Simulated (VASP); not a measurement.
# Which native defect does WC (Qusongite) form most easily?, part 2 of 2

Which native defect is cheapest in WC (Qusongite), and how does that change with the growth condition? The start is a cell from a database of measured crystal structures.

VASP 6.6.1, plane waves and PAW; the level of theory is named at each step.

So far, formation energy of the neutral defect (eV): step 7 (energies of this defect, 53 atoms, defect vacancy, element W) 6.88.

**8. Relaxing the defect, 53 atoms, defect C vacancy**

This step: PBEsol; plane waves and PAW (W, C) (VASP 6.6.1).

System of this step: W27C26 (Qusongite). The cell holds 53 atoms: 27 W and 26 C. Its edges and angles: a = 8.697 Å, b = 8.697 Å, c = 8.481 Å, α = 90.0°, β = 90.0°, γ = 120.0°. It derives from WC (Qusongite). Nearest the centre at fractional (0.222, 0.111, 0.167): W11 at 2.19 Å, W14 at 2.19 Å, W10 at 2.19 Å, W13 at 2.19 Å, W2 at 2.19 Å, W1 at 2.19 Å, C28 at 2.83 Å, C29 at 2.83 Å.

INCAR

```
SYSTEM = W27C26
PREC = Normal
ENCUT = 400
EDIFF = 1E-05
NELM = 120
ISMEAR = 1
SIGMA = 0.2
LREAL = Auto
ALGO = Fast
GGA = PS
NBANDS = 176
LASPH = .TRUE.
LORBIT = 11
LWAVE = .FALSE.
LCHARG = .TRUE.
KPAR = 4
NCORE = 2
IBRION = 2
NSW = 50
ISIF = 2
EDIFFG = -0.03
POTIM = 0.4
MAXMIX = 40
ISYM = 2
```

POSCAR

```
W27C26
1.0
    8.6965342020      0.0000000000      0.0000000000
   -4.3482671010      7.5314195439      0.0000000000
    0.0000000000      0.0000000000      8.4809633964
W C
27 26
Direct
    0.0000000000      0.0000000000      0.0000000000
    0.0000000000      0.0000000000      0.3333333300
    0.0000000000      0.0000000000      0.6666666700
    0.0000000000      0.3333333300      0.0000000000
    0.0000000000      0.3333333300      0.3333333300
    0.0000000000      0.3333333300      0.6666666700
    0.0000000000      0.6666666700      0.0000000000
    0.0000000000      0.6666666700      0.3333333300
    0.0000000000      0.6666666700      0.6666666700
    0.3333333300      0.0000000000      0.0000000000
    0.3333333300      0.0000000000      0.3333333300
    0.3333333300      0.0000000000      0.6666666700
    0.3333333300      0.3333333300      0.0000000000
    0.3333333300      0.3333333300      0.3333333300
    0.3333333300      0.3333333300      0.6666666700
    0.3333333300      0.6666666700      0.0000000000
    0.3333333300      0.6666666700      0.3333333300
    0.3333333300      0.6666666700      0.6666666700
    0.6666666700      0.0000000000      0.0000000000
    0.6666666700      0.0000000000      0.3333333300
    0.6666666700      0.0000000000      0.6666666700
    0.6666666700      0.3333333300      0.0000000000
    0.6666666700      0.3333333300      0.3333333300
    0.6666666700      0.3333333300      0.6666666700
    0.6666666700      0.6666666700      0.0000000000
    0.6666666700      0.6666666700      0.3333333300
    0.6666666700      0.6666666700      0.6666666700
    0.2222222200      0.1111111100      0.5000000000
    0.2222222200      0.1111111100      0.8333333300
    0.2222222200      0.4444444400      0.1666666700
    0.2222222200      0.4444444400      0.5000000000
    0.2222222200      0.4444444400      0.8333333300
    0.2222222200      0.7777777800      0.1666666700
    0.2222222200      0.7777777800      0.5000000000
    0.2222222200      0.7777777800      0.8333333300
    0.5555555600      0.1111111100      0.1666666700
    0.5555555600      0.1111111100      0.5000000000
    0.5555555600      0.1111111100      0.8333333300
    0.5555555600      0.4444444400      0.1666666700
    0.5555555600      0.4444444400      0.5000000000
    0.5555555600      0.4444444400      0.8333333300
    0.5555555600      0.7777777800      0.1666666700
    0.5555555600      0.7777777800      0.5000000000
    0.5555555600      0.7777777800      0.8333333300
    0.8888888900      0.1111111100      0.1666666700
    0.8888888900      0.1111111100      0.5000000000
    0.8888888900      0.1111111100      0.8333333300
    0.8888888900      0.4444444400      0.1666666700
    0.8888888900      0.4444444400      0.5000000000
    0.8888888900      0.4444444400      0.8333333300
    0.8888888900      0.7777777800      0.1666666700
    0.8888888900      0.7777777800      0.5000000000
    0.8888888900      0.7777777800      0.8333333300
```

KPOINTS

```
Automatic mesh
0
Gamma
3 3 3
0 0 0
```

Potentials, in the order of the species: W and C (PBE family, release 64).

Started as:

```console
> mpirun -np 8 vasp_std
```

Wall time 7.3 min (8 MPI ranks of Intel Xeon Platinum 8259CL at 2.50GHz (Skylake/Cascade Lake), shared host); peak memory 2.8 GiB; 52 min of CPU time.

Step by step:

| step | energy less that of the first step (eV) | largest force (eV/Å) |
| --- | --- | --- |
| 1 | 0.0000 | 0.7452 |
| 2 | -0.0550 | 0.4126 |
| 3 | -0.0655 | 0.2396 |
| 4 | -0.0762 | 0.0556 |
| 5 | -0.0763 | 0.0525 |
| 6 | -0.0771 | 0.0314 |
| 7 | -0.0772 | 0.0177 |

The atoms that moved most (Å):

| atom | dx | dy | dz | length |
| --- | --- | --- | --- | --- |
| W2 | -0.004 | -0.002 | 0.020 | 0.021 |
| W11 | 0.004 | -0.002 | 0.020 | 0.021 |
| W1 | -0.004 | -0.002 | -0.020 | 0.021 |
| W10 | 0.004 | -0.002 | -0.020 | 0.021 |
| W14 | 0.000 | 0.005 | 0.020 | 0.021 |
| W13 | 0.000 | 0.005 | -0.020 | 0.021 |
| C36 | -0.019 | -0.006 | 0.000 | 0.020 |
| C33 | -0.004 | 0.019 | 0.000 | 0.020 |

This step gave:

| Item | Value |
| --- | --- |
| electronic cycles | 77 |
| electrons | 266 |
| free energy (TOTEN) | -635.2918 eV |
| energy at zero smearing | -635.3083 eV |
| Fermi energy | 8.434 eV |

Valence density in the ac plane at fractional y = 0.111, through the centre, with atoms of C within 0.45 Å of it. It is the smooth field of the valence electrons, not physical close to the nuclei.

Ten even steps from '0' (0.1 e/Å³) to '9' (1.6 e/Å³), each cell a mean:
```
222111112221111122211111
111245421112444211123442
101379841013798410137984
101499951014999510149995
101379841013898410138984
111245421112454211124542
222112112221121122211211
222111112221111122211111
111122211111222211112222
111246531112565311125653
101489941013899510148995
101499951014999510149995
101379741113797410137874
111234321112343211123432
222111112221111122211111
222100012221111122211111
111000001112333211122332
100000000013686310136874
100000000014999510148995
100000000014999510148995
100000000013576311125763
111000001112222211112222
222110012221111122211111
```
Columns run along a (8.7 Å), rows up along c (8.5 Å). Atoms in or near the plane, at fractional coordinates: C at (0.22, 0.50), C at (0.22, 0.83), C at (0.55, 0.17), C at (0.56, 0.50), C at (0.56, 0.83), C at (0.89, 0.17), C at (0.89, 0.50), C at (0.89, 0.83).

The run ended after 7 ionic steps, 0.077 eV below its first step, once the forces on the free atoms met EDIFFG = -0.03.

The 6 first neighbours (W) lie 2.19 Å from the site in the perfect crystal and 2.21 Å on average after the relaxation (+0.8 %).

**9. This defect's formation energies, 53 atoms, defect vacancy, element C**

This step: point defect, PBEsol; plane waves and PAW (VASP 6.6.1).

This step runs nothing: it gathers the runs above.

This step gave:

```
formation energy of the neutral defect : 2.670 eV
```

Formation energy:

| formation energy (eV) | largest move (Å) |
| --- | --- |
| 2.67 | 0.02051 |

E_f is E(defect cell) less E(perfect cell), corrected for the atoms exchanged with their references.

References, in eV an atom: C -9.632 (crystal Fd-3m) and W -13.884 (crystal Im-3m). They were run at the supercell's cutoff and functional, without U, and count each element from its own phase.

**10. Relaxing the defect, 54 atoms, defect W on the C site**

This step: PBEsol; plane waves and PAW (W, C) (VASP 6.6.1).

System of this step: W14C13 (Qusongite). The cell holds 54 atoms: 28 W and 26 C. Cell: a = 8.697 Å, b = 8.697 Å, c = 8.481 Å, α = 90.0°, β = 90.0°, γ = 120.0°. It derives from WC (Qusongite). Nearest the centre at fractional (0.222, 0.111, 0.167): W28 at 0.00 Å, W11 at 2.19 Å, W14 at 2.19 Å, W10 at 2.19 Å, W13 at 2.19 Å, W2 at 2.19 Å, W1 at 2.19 Å, C29 at 2.83 Å.

INCAR: that of step 8 with these lines changed.

```diff
@@ -1,2 +1,2 @@
-SYSTEM = W27C26
+SYSTEM = W14C13
 PREC = Normal
```

POSCAR: that of step 8 with these lines changed.

```diff
@@ -1,2 +1,2 @@
-W27C26
+W14C13
 1.0
@@ -6,3 +6,3 @@
 W C
-27 26
+28 26
 Direct
@@ -35,2 +35,3 @@
     0.6666666700      0.6666666700      0.6666666700
+    0.2222222200      0.1111111100      0.1666666700
     0.2222222200      0.1111111100      0.5000000000
```

KPOINTS is that of step 8.

Started as:

```console
> mpirun -np 8 vasp_std
```

Run time: 9.2 min. Hardware: 8 MPI ranks; peak memory 2.9 GiB; 74 min of CPU time.

Relaxation path:

| step | energy less that of the first step (eV) | largest force (eV/Å) |
| --- | --- | --- |
| 1 | 0.0000 | 8.6556 |
| 2 | -1.5499 | 6.4408 |
| 3 | -4.5031 | 1.0571 |
| 4 | -4.8875 | 0.5123 |
| 5 | -4.8887 | 0.5332 |
| 6 | -4.9247 | 0.2286 |
| 7 | -4.9250 | 0.2556 |
| 8 | -4.9344 | 0.0916 |
| 9 | -4.9351 | 0.0566 |
| 10 | -4.9368 | 0.0360 |
| 11 | -4.9368 | 0.0435 |
| 12 | -4.9370 | 0.0355 |
| 13 | -4.9371 | 0.0192 |

The atoms that moved most (Å):

| atom | dx | dy | dz | length |
| --- | --- | --- | --- | --- |
| W11 | 0.160 | -0.093 | 0.080 | 0.202 |
| W10 | 0.160 | -0.093 | -0.080 | 0.202 |
| W2 | -0.160 | -0.093 | 0.080 | 0.202 |
| W1 | -0.160 | -0.093 | -0.080 | 0.202 |
| W14 | 0.000 | 0.185 | 0.080 | 0.202 |
| W13 | 0.000 | 0.185 | -0.080 | 0.202 |
| C42 | 0.029 | 0.016 | -0.033 | 0.046 |
| C41 | 0.029 | 0.016 | 0.033 | 0.046 |

The run ended after 13 ionic steps, 4.937 eV below its first step, once the forces on the free atoms met EDIFFG = -0.03.

A spacing of under 0.3 eV between levels on this mesh is not given as a gap, since the run was smeared as a metal.

The 6 first neighbours (W) lie 2.19 Å from the site in the perfect crystal and 2.38 Å on average after the relaxation (+8.9 %).

**11. This defect's formation energies, 54 atoms, defect substitution, element C**

This step: point defect, PBEsol; plane waves and PAW (VASP 6.6.1).

This step runs nothing: it gathers the runs above.

E_f is E(defect cell) less E(perfect cell), corrected for the atoms exchanged with their references.

References, in eV an atom: C -9.632 (crystal Fd-3m) and W -13.884 (crystal Im-3m). They were run at the supercell's cutoff and functional, without U, and count each element from its own phase.

**12. The defect cell, 54 atoms, defect C on the W site**

This step: PBEsol; plane waves and PAW (C, W) (VASP 6.6.1).

System of this step: W13C14 (Qusongite). The cell holds 54 atoms: 28 C and 26 W. Cell: a = 8.697 Å, b = 8.697 Å, c = 8.481 Å, α = 90.0°, β = 90.0°, γ = 120.0°. It derives from WC (Qusongite). Nearest the centre at fractional (0.000, 0.000, 0.000): C1 at 0.00 Å, C20 at 2.19 Å, C22 at 2.19 Å, C4 at 2.19 Å, C2 at 2.19 Å, C26 at 2.19 Å, C28 at 2.19 Å, W29 at 2.83 Å.

INCAR: that of step 10 with these lines changed.

```diff
@@ -1,2 +1,2 @@
-SYSTEM = W14C13
+SYSTEM = W13C14
 PREC = Normal
```

POSCAR

```
W13C14
1.0
    8.6965342020      0.0000000000      0.0000000000
   -4.3482671010      7.5314195439      0.0000000000
    0.0000000000      0.0000000000      8.4809633964
C W
28 26
Direct
    0.0000000000      0.0000000000      0.0000000000
    0.2222222200      0.1111111100      0.1666666700
    0.2222222200      0.1111111100      0.5000000000
    0.2222222200      0.1111111100      0.8333333300
    0.2222222200      0.4444444400      0.1666666700
    0.2222222200      0.4444444400      0.5000000000
    0.2222222200      0.4444444400      0.8333333300
    0.2222222200      0.7777777800      0.1666666700
    0.2222222200      0.7777777800      0.5000000000
    0.2222222200      0.7777777800      0.8333333300
    0.5555555600      0.1111111100      0.1666666700
    0.5555555600      0.1111111100      0.5000000000
    0.5555555600      0.1111111100      0.8333333300
    0.5555555600      0.4444444400      0.1666666700
    0.5555555600      0.4444444400      0.5000000000
    0.5555555600      0.4444444400      0.8333333300
    0.5555555600      0.7777777800      0.1666666700
    0.5555555600      0.7777777800      0.5000000000
    0.5555555600      0.7777777800      0.8333333300
    0.8888888900      0.1111111100      0.1666666700
    0.8888888900      0.1111111100      0.5000000000
    0.8888888900      0.1111111100      0.8333333300
    0.8888888900      0.4444444400      0.1666666700
    0.8888888900      0.4444444400      0.5000000000
    0.8888888900      0.4444444400      0.8333333300
    0.8888888900      0.7777777800      0.1666666700
    0.8888888900      0.7777777800      0.5000000000
    0.8888888900      0.7777777800      0.8333333300
    0.0000000000      0.0000000000      0.3333333300
    0.0000000000      0.0000000000      0.6666666700
    0.0000000000      0.3333333300      0.0000000000
    0.0000000000      0.3333333300      0.3333333300
    0.0000000000      0.3333333300      0.6666666700
    0.0000000000      0.6666666700      0.0000000000
    0.0000000000      0.6666666700      0.3333333300
    0.0000000000      0.6666666700      0.6666666700
    0.3333333300      0.0000000000      0.0000000000
    0.3333333300      0.0000000000      0.3333333300
    0.3333333300      0.0000000000      0.6666666700
    0.3333333300      0.3333333300      0.0000000000
    0.3333333300      0.3333333300      0.3333333300
    0.3333333300      0.3333333300      0.6666666700
    0.3333333300      0.6666666700      0.0000000000
    0.3333333300      0.6666666700      0.3333333300
    0.3333333300      0.6666666700      0.6666666700
    0.6666666700      0.0000000000      0.0000000000
    0.6666666700      0.0000000000      0.3333333300
    0.6666666700      0.0000000000      0.6666666700
    0.6666666700      0.3333333300      0.0000000000
    0.6666666700      0.3333333300      0.3333333300
    0.6666666700      0.3333333300      0.6666666700
    0.6666666700      0.6666666700      0.0000000000
    0.6666666700      0.6666666700      0.3333333300
    0.6666666700      0.6666666700      0.6666666700
```

KPOINTS is that of step 10.

PAW data sets: C and W (PBE family, release 64).

Started as:

```console
> mpirun -np 8 vasp_std
```

It took 7.3 min on 8 MPI ranks; peak memory 2.8 GiB; 58 min of CPU time.

Step by step:

| step | energy less that of the first step (eV) | largest force (eV/Å) |
| --- | --- | --- |
| 1 | 0.0000 | 1.1756 |
| 2 | -0.3027 | 0.5584 |
| 3 | -0.3037 | 0.5203 |
| 4 | -0.4376 | 0.2632 |
| 5 | -0.4444 | 0.1976 |
| 6 | -0.4553 | 0.1537 |
| 7 | -0.4560 | 0.0922 |
| 8 | -0.4587 | 0.0705 |
| 9 | -0.4588 | 0.0659 |
| 10 | -0.4592 | 0.0534 |
| 11 | -0.4593 | 0.0275 |

The atoms that moved most (Å):

| atom | dx | dy | dz | length |
| --- | --- | --- | --- | --- |
| C20 | -0.069 | 0.040 | 0.066 | 0.103 |
| C22 | -0.069 | 0.040 | -0.066 | 0.103 |
| C2 | 0.069 | 0.040 | 0.066 | 0.103 |
| C4 | 0.069 | 0.040 | -0.066 | 0.103 |
| C26 | 0.000 | -0.079 | 0.066 | 0.103 |
| C28 | 0.000 | -0.079 | -0.066 | 0.103 |
| W29 | 0.000 | 0.000 | -0.033 | 0.033 |
| W30 | 0.000 | 0.000 | 0.033 | 0.033 |

The run ended after 11 ionic steps, 0.459 eV below its first step, once the forces on the free atoms met EDIFFG = -0.03.

The 6 first neighbours (C) lie 2.19 Å from the site in the perfect crystal and 2.29 Å on average after the relaxation (+4.7 %).

**13. This defect's formation energies, 54 atoms, defect substitution, element W**

This step: point defect, PBEsol; plane waves and PAW (VASP 6.6.1).

This step runs nothing: it gathers the runs above.

Formation energy:

| formation energy (eV) | largest move (Å) |
| --- | --- |
| 11.14 | 0.103 |

The formation energy is the energy of the relaxed defect cell less that of the perfect cell, with each removed atom booked to its reference and each added atom taken from it.

References, in eV an atom: C -9.632 (crystal Fd-3m) and W -13.884 (crystal Im-3m). They were run at the supercell's cutoff and functional, without U, and count each element from its own phase.

**14. Relaxing the defect, 55 atoms, defect interstitial W**

This step: PBEsol; plane waves and PAW (W, C) (VASP 6.6.1).

System of this step: W28C27 (Qusongite). The cell holds 55 atoms: 28 W and 27 C. Its edges and angles: a = 8.697 Å, b = 8.697 Å, c = 8.481 Å, α = 90.0°, β = 90.0°, γ = 120.0°. It derives from WC (Qusongite). Nearest the centre at fractional (0.111, 0.222, 0.083): W28 at 0.00 Å, W1 at 1.82 Å, W4 at 1.82 Å, W13 at 1.82 Å, C47 at 1.82 Å, C29 at 1.82 Å, C32 at 1.82 Å, C49 at 2.70 Å.

INCAR: that of step 12 with these lines changed.

```diff
@@ -1,2 +1,2 @@
-SYSTEM = W13C14
+SYSTEM = W28C27
 PREC = Normal
```

POSCAR

```
W28C27
1.0
    8.6965342020      0.0000000000      0.0000000000
   -4.3482671010      7.5314195439      0.0000000000
    0.0000000000      0.0000000000      8.4809633964
W C
28 27
Direct
    0.0000000000      0.0000000000      0.0000000000
    0.0000000000      0.0000000000      0.3333333300
    0.0000000000      0.0000000000      0.6666666700
    0.0000000000      0.3333333300      0.0000000000
    0.0000000000      0.3333333300      0.3333333300
    0.0000000000      0.3333333300      0.6666666700
    0.0000000000      0.6666666700      0.0000000000
    0.0000000000      0.6666666700      0.3333333300
    0.0000000000      0.6666666700      0.6666666700
    0.3333333300      0.0000000000      0.0000000000
    0.3333333300      0.0000000000      0.3333333300
    0.3333333300      0.0000000000      0.6666666700
    0.3333333300      0.3333333300      0.0000000000
    0.3333333300      0.3333333300      0.3333333300
    0.3333333300      0.3333333300      0.6666666700
    0.3333333300      0.6666666700      0.0000000000
    0.3333333300      0.6666666700      0.3333333300
    0.3333333300      0.6666666700      0.6666666700
    0.6666666700      0.0000000000      0.0000000000
    0.6666666700      0.0000000000      0.3333333300
    0.6666666700      0.0000000000      0.6666666700
    0.6666666700      0.3333333300      0.0000000000
    0.6666666700      0.3333333300      0.3333333300
    0.6666666700      0.3333333300      0.6666666700
    0.6666666700      0.6666666700      0.0000000000
    0.6666666700      0.6666666700      0.3333333300
    0.6666666700      0.6666666700      0.6666666700
    0.1111111100      0.2222222200      0.0833333300
    0.2222222200      0.1111111100      0.1666666700
    0.2222222200      0.1111111100      0.5000000000
    0.2222222200      0.1111111100      0.8333333300
    0.2222222200      0.4444444400      0.1666666700
    0.2222222200      0.4444444400      0.5000000000
    0.2222222200      0.4444444400      0.8333333300
    0.2222222200      0.7777777800      0.1666666700
    0.2222222200      0.7777777800      0.5000000000
    0.2222222200      0.7777777800      0.8333333300
    0.5555555600      0.1111111100      0.1666666700
    0.5555555600      0.1111111100      0.5000000000
    0.5555555600      0.1111111100      0.8333333300
    0.5555555600      0.4444444400      0.1666666700
    0.5555555600      0.4444444400      0.5000000000
    0.5555555600      0.4444444400      0.8333333300
    0.5555555600      0.7777777800      0.1666666700
    0.5555555600      0.7777777800      0.5000000000
    0.5555555600      0.7777777800      0.8333333300
    0.8888888900      0.1111111100      0.1666666700
    0.8888888900      0.1111111100      0.5000000000
    0.8888888900      0.1111111100      0.8333333300
    0.8888888900      0.4444444400      0.1666666700
    0.8888888900      0.4444444400      0.5000000000
    0.8888888900      0.4444444400      0.8333333300
    0.8888888900      0.7777777800      0.1666666700
    0.8888888900      0.7777777800      0.5000000000
    0.8888888900      0.7777777800      0.8333333300
```

KPOINTS is that of step 12.

The projector-augmented-wave data sets are W and C (PBE family, release 64).

Started as:

```console
> mpirun -np 8 vasp_std
```

Elapsed: 16 min, on 8 MPI ranks; peak memory 3 GiB.

The run keeps the 6 symmetry operations of its start, so it cannot find a distortion of lower symmetry.

The run ended after 21 ionic steps, 19.481 eV below its first step, once the forces on the free atoms met EDIFFG = -0.03.

After the relaxation W has moved 0.69 Å from its start, and its nearest atoms are 3 C at 1.97 Å.

**15. Energies of this defect, 55 atoms, defect interstitial**

This step: point defect, PBEsol; plane waves and PAW (VASP 6.6.1).

Derived from the runs above.

E_f is E(defect cell) less E(perfect cell), corrected for the atoms exchanged with their references.

References, in eV an atom: C -9.632 (crystal Fd-3m) and W -13.884 (crystal Im-3m). They were run at the supercell's cutoff and functional, without U, and count each element from its own phase.

**16. All defects in both limits**

This step: native point defects, PBEsol; plane waves and PAW (VASP 6.6.1).

Derived from the runs above.

Neutral cells; the limits come from the host's formation enthalpy alone. Formation energies:

| defect | charge | formation energy, W-rich (eV) | formation energy, C-rich (eV) |
| --- | --- | --- | --- |
| W vacancy | 0 | 6.882 | 6.413 |
| C vacancy | 0 | 2.201 | 2.67 |
| W on the C site | 0 | 10.88 | 11.82 |
| C on the W site | 0 | 11.6 | 10.67 |
| interstitial W | 0 | 14.91 | 15.38 |

**17. Summary of results**

```
host formation enthalpy : -0.235 eV/atom
```

**Reading.** In the W-rich limit the cheapest defect is the C vacancy, at 2.20 eV. In the C-rich limit the cheapest defect is the C vacancy, at 2.67 eV. The supercell of 54 atoms is small. Potential shifts are not applied, only the charges listed were run, and a negative energy can also mean that the host's structure gives way. Each defect was run on one site, no other kinds were tried, and all belong to one structure, the phase of space group P-6m2. The limits are set by the pure elements; where other compounds of the two lie between, the true range is narrower and the order of defects can differ.

[Lines on the potential files, build, host, timing and source positions are cut from VASP's logs without a mark.]

[Logs are printed without paths, hosts, clocks, repeated set-up lines and the standing remarks that a program may print on its own settings, such as how far it seeks lower states.]

[Hosts, paths, dates, database ids (printed as entryN), source tags and the programs' standing remarks are cut or masked in the printed files.]

[Runs that stopped without an error message from VASP are left out.]

[In band tables of VASP the shares of atoms and orbitals are scaled to a sum of 1 inside the atoms' spheres.]
